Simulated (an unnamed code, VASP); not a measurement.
# Ga37N36 (start site: Ga_i (6-fold void)) in two plane-wave programs, part 2 of 2

Aim: how closely do two programs agree when they are given the same cell, functional and k mesh? Of the first pair: The structure shown is the start of the unnamed-code relaxation below; VASP solves that cell, so the two are compared at the walk's first step.

VASP 6.6.1 and the unnamed code.

So far. Step 3 (VASP: single point, r2SCAN, start cell, pair 1): The run ends at a pressure of 7.54 GPa, with forces up to 16 eV/Å.

### 4. Side by side

Known differences besides the potentials themselves: VASP keeps PBE cores, the unnamed code makes them for the functional; fixed occupations in the unnamed code, narrow Gaussian smearing in VASP; the cutoff is 500 eV in the unnamed code and 580 eV in VASP (PREC = Accurate, projectors in real space). Total energies have different zeros and are not compared.

Forces on 7 of the 73 atoms, those with the largest forces and the largest differences (eV/Å; atoms numbered as in POSCAR):

| atom | unnamed code x, y, z | VASP x, y, z |
| --- | --- | --- |
| Ga21 | -9.694, -0.878, -8.124 | -10.315, -0.881, -8.544 |
| Ga33 | 7.990, -0.914, -5.923 | 8.372, -0.921, -6.193 |
| Ga34 | 0.104, 8.353, 12.606 | 0.092, 8.960, 13.643 |
| Ga37 | 2.031, -8.258, -3.324 | 2.265, -8.825, -3.774 |
| N58 | -3.304, 1.158, 3.669 | -3.439, 1.153, 3.738 |
| N70 | 3.798, 1.499, 2.716 | 3.947, 1.486, 2.768 |
| N71 | -0.021, 3.095, -0.981 | -0.015, 3.114, -1.059 |

The forces differ by 115 meV/Å r.m.s., which is 6.0 % of the r.m.s. force of 1.925 eV/Å (both taken over all components). The cell carries a charge of +1 e against a uniform background, so its pressure also hangs on how the neutralising background is counted, and in a defect's cell a gap may be the spacing between its levels.

### 5. The unnamed code: relaxation, r2SCAN

This run makes the geometry at which the two programs are then compared.

The structure compared here is the end of the unnamed-code relaxation.

This is the run of step 2 again, met here at its other cell.

### 6. VASP: single point, r2SCAN, relaxed atoms in a fixed cell, pair 2

The same cell, functional and mesh now go to VASP, with its own data sets.

Contents of INCAR:

```
SYSTEM = Ga37N36
PREC = Accurate
ENCUT = 580
EDIFF = 1E-06
NELM = 120
ISMEAR = 0
SIGMA = 0.01
LREAL = Auto
ALGO = Normal
METAGGA = R2SCAN
LASPH = .TRUE.
NELECT = 660
NBANDS = 384
LORBIT = 11
LWAVE = .FALSE.
LCHARG = .FALSE.
ISIF = 2
ISYM = 0
GGA_COMPAT = .FALSE.
EFERMI = MIDGAP
LMIXTAU = .TRUE.
NCORE = 2
```

Contents of POSCAR:

```
Ga37N36
1.0
    9.5492592300     -0.0000000087      0.0000000000
   -4.7746296075      8.2699010743      0.0000000000
    0.0000000000      0.0000000000     10.3671611200
Ga N
37 36
Direct
    0.2173200000      0.1085700000      0.2486700000
    0.1134100000      0.2251100000      0.4989300000
    0.2240100000      0.1141800000      0.7504100000
    0.1120100000      0.2251500000      0.0005700000
    0.2220900000      0.4454600000      0.2482200000
    0.1132800000      0.5582200000      0.4987800000
    0.2221000000      0.4455400000      0.7505700000
    0.1119700000      0.5568600000      0.0006300000
    0.2173200000      0.7776700000      0.2485700000
    0.1147200000      0.8922700000      0.5058700000
    0.2241200000      0.7786400000      0.7504900000
    0.1120600000      0.8911000000      0.9920500000
    0.5546800000      0.1117500000      0.2484600000
    0.4436700000      0.2218300000      0.4984000000
    0.5567000000      0.1126900000      0.7483600000
    0.4422100000      0.2208800000      0.9988900000
    0.5548100000      0.4407200000      0.2370900000
    0.4363700000      0.5531000000      0.5046200000
    0.5497500000      0.4406100000      0.7517800000
    0.4425400000      0.5561700000      0.9975900000
    0.5547900000      0.7830200000      0.2366400000
    0.4437900000      0.8914800000      0.4982500000
    0.5498400000      0.7779300000      0.7517900000
    0.4422800000      0.8911900000      0.9989200000
    0.8881700000      0.1115700000      0.2457900000
    0.7786400000      0.2243200000      0.4968500000
    0.8941300000      0.1225500000      0.7534900000
    0.7771300000      0.2235600000      0.0020800000
    0.8881300000      0.4453500000      0.2458300000
    0.7845300000      0.5393700000      0.5260100000
    0.8941400000      0.4404700000      0.7534000000
    0.7750100000      0.5490900000      0.9822600000
    0.8781400000      0.7730100000      0.1982300000
    0.7850200000      0.9154800000      0.5259500000
    0.8913000000      0.7801100000      0.7428200000
    0.7751700000      0.8960400000      0.9824600000
    0.7204900000      0.6951200000      0.3755100000
    0.2217500000      0.1116900000      0.4373100000
    0.1110100000      0.2236500000      0.1885500000
    0.2216700000      0.1139300000      0.9375700000
    0.1129200000      0.2246200000      0.6865100000
    0.2224700000      0.4461600000      0.4365300000
    0.1109800000      0.5562200000      0.1886500000
    0.2216700000      0.4459100000      0.9375800000
    0.1130400000      0.5572700000      0.6863200000
    0.2218200000      0.7799100000      0.4369800000
    0.1077700000      0.8884100000      0.1829600000
    0.2217100000      0.7777800000      0.9377100000
    0.1186400000      0.8935600000      0.6940600000
    0.5563200000      0.1129700000      0.4366400000
    0.4393000000      0.2178800000      0.1873300000
    0.5558500000      0.1128200000      0.9368500000
    0.4446400000      0.2228400000      0.6856600000
    0.5636200000      0.4529200000      0.4389700000
    0.4425400000      0.5556900000      0.1856000000
    0.5487700000      0.4415500000      0.9368400000
    0.4446500000      0.5567400000      0.6889400000
    0.5641400000      0.7804200000      0.4382600000
    0.4393000000      0.8902400000      0.1874400000
    0.5488700000      0.7770600000      0.9368900000
    0.4446500000      0.8904900000      0.6854700000
    0.8915800000      0.1150400000      0.4364600000
    0.7765000000      0.2226400000      0.1897900000
    0.8930600000      0.1210300000      0.9368900000
    0.7779800000      0.2234600000      0.6843600000
    0.8912300000      0.4465200000      0.4364900000
    0.7730100000      0.5388900000      0.1662700000
    0.8930300000      0.4421000000      0.9368600000
    0.7753700000      0.5469200000      0.7061100000
    0.8837200000      0.7769400000      0.5041800000
    0.7735500000      0.9028600000      0.1664800000
    0.8871900000      0.7786300000      0.9357100000
    0.7754500000      0.8973900000      0.7059900000
```

Contents of KPOINTS:

```
Points of the shifted mesh
1
Reciprocal
 0.2500000000  0.2500000000  0.2500000000 1
```

Potentials, in the order of the species: Ga_d and N (PBE family, release 64).

Launch:

```bash
$ mpirun -np 8 vasp_std
```

Numbers of over 12 decimals in the logs are rounded to 6 here.

Log:

```text
[banner, memory and clock lines left out]
running    8 mpi-ranks, on    1 nodes
[...]
[... a notice as in an earlier step ...]

 LDA part: xc-table for (None), standard interpolation
 POSCAR, INCAR and KPOINTS ok, starting setup
[...]
entering main loop
       N       E                     dE             d eps       ncg     rms          rms(c)
DAV:   1     0.135554661363E+05    0.13555E+05   -0.24896E+05   768   0.356E+03
DAV:   2     0.270088780448E+04   -0.10855E+05   -0.10383E+05   768   0.102E+03
DAV:   3    -0.428053489821E+03   -0.31289E+04   -0.29502E+04   896   0.358E+02
DAV:   4    -0.911255802792E+03   -0.48320E+03   -0.47024E+03   808   0.137E+02
DAV:   5    -0.977926702379E+03   -0.66671E+02   -0.65999E+02  1312   0.496E+01BRMIX: very serious problems
 the old and the new charge density differ
 old charge density:   661.00000 new  660.00000
    0.433E+01
DAV:   6    -0.857038772959E+03    0.12089E+03   -0.23503E+02  1224   0.580E+01    0.140E+01
DAV:   7    -0.804521569451E+03    0.52517E+02   -0.55030E+01   880   0.171E+01    0.100E+01
DAV:   8    -0.841708635762E+03   -0.37187E+02   -0.23125E+01   880   0.366E+01    0.476E+00
DAV:   9    -0.797482262818E+03    0.44226E+02   -0.11094E+01   840   0.149E+01    0.411E+00
[...]
DAV:  27    -0.801499641934E+03    0.18914E-05   -0.53752E-07   456   0.824E-03    0.102E-03
DAV:  28    -0.801499639653E+03    0.22803E-05   -0.38554E-07   456   0.615E-03    0.668E-04
DAV:  29    -0.801499640246E+03   -0.59292E-06   -0.48334E-07   456   0.437E-03
   1 F= -.80149964E+03 E0= -.80149964E+03  d E =0.000000E+00
```

OUTCAR, selected parts (step 6):

```text
  FREE ENERGIE OF THE ION-ELECTRON SYSTEM (eV)
  ---------------------------------------------------
  free  energy   TOTEN  =      -801.4996402463 eV

  energy  without entropy=     -801.4996402463  energy(sigma->0) =     -801.49964025

[... 1 part as in an earlier step ...]
```

The run ends at a pressure of 3.54 GPa, with forces up to 0.092 eV/Å.

### 7. Side by side

Both answers:

| quantity | unnamed code | VASP | difference |
| --- | --- | --- | --- |
| gap on the k mesh (eV) | 2.186 | 2.174 | +0.013 |

A gap on the mesh is an upper bound, since the band edges may lie between its points. The cell carries a charge of +1 e against a uniform background, so its pressure also hangs on how the neutralising background is counted, and in a defect's cell a gap may be the spacing between its levels.

### 8. What came out

```json
{"r.m.s. force difference (single point, r2SCAN, start cell, pair 1)": "6.0 % of the r.m.s. force", "difference in gap on the k mesh (single point, r2SCAN, relaxed atoms in a fixed cell, pair 2)": "0.013 eV"}
```

In words: The r.m.s. force difference is 6.0 % of the r.m.s. force (single point, r2SCAN, start cell, pair 1), beyond the 3 % picked in this series as the mark of a large difference. What causes the difference of the single point, r2SCAN, start cell, pair 1 pair stays open here. How closely two codes agree says nothing of how well the functional describes the real material.

[Lines on the potential files, build, host, timing and source positions are cut from VASP's logs without a mark.]

[Logs are printed without paths, hosts, clocks, repeated set-up lines and the standing remarks that a program may print on its own settings, such as how far it seeks lower states.]

[Hosts, paths, dates, database ids (printed as entryN), source tags and the programs' standing remarks are cut or masked in the printed files.]

[VASP runs that did not converge can be left out without a line of their own.]
